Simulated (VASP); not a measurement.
Input:

```xyz
2
Lattice="1.6144 -2.7963 0.0000 1.6144 2.7963 0.0000 0.0000 0.0000 5.1733" Properties=species:S:1:pos:R:3 pbc="T T T"
Zr     1.6144     0.9321     1.2933
Zr     1.6144    -0.9321     3.8800
```

Computed with PBE GGA, VASP's PBE PAW potentials (set 64) (plane waves; VASP). Run with 530 eV cut-off, 12×12×7 Γ-centred mesh, first-order Methfessel-Paxton smearing of 0.10 eV, potentials Zr_sv.

Finite-difference elastic constants of metals are sensitive to mesh and smearing; shear constants can be off by tens of GPa.

**Question.** Give the elastic stiffness tensor with the ions relaxed (GPa, in the frame of the cell).

**Answer.** 
```csv
,xx,yy,zz,yz,xz,xy
xx,135,67.7,68.9,0.0,0.0,0.0
yy,67.7,135,68.9,0.0,0.0,0.0
zz,68.9,68.9,159,0.0,0.0,0.0
yz,0.0,0.0,0.0,23.7,0.0,0.0
xz,0.0,0.0,0.0,0.0,23.7,0.0
xy,0.0,0.0,0.0,0.0,0.0,33.7
```

**Question.** Estimate the Hill bulk modulus, Hill shear modulus, Young's modulus, Poisson's ratio.

**Answer.** 
```yaml
hill_bulk_modulus: 93.1 GPa
hill_shear_modulus: 30.4 GPa
Young's modulus: 823 kbar
Poisson's ratio: 0.353
```

Measured: C11 155 GPa at 4 K (computed value off by -13.1 %), C12 67.2 GPa at 4 K (computed value off by +0.7 %), C13 64.6 GPa at 4 K (computed value off by +6.7 %), C33 172 GPa at 4 K (computed value off by -7.7 %), C44 36.3 GPa at 4 K (computed value off by -34.8 %), as given by Emmanuel Clouet, Physical Review B (2012), arXiv:1210.1082. The calculation is for a static lattice, while the measured constants hold zero-point effects; at 4 K thermal softening is negligible.

The compound is Zr in the hcp structure. It was relaxed first.
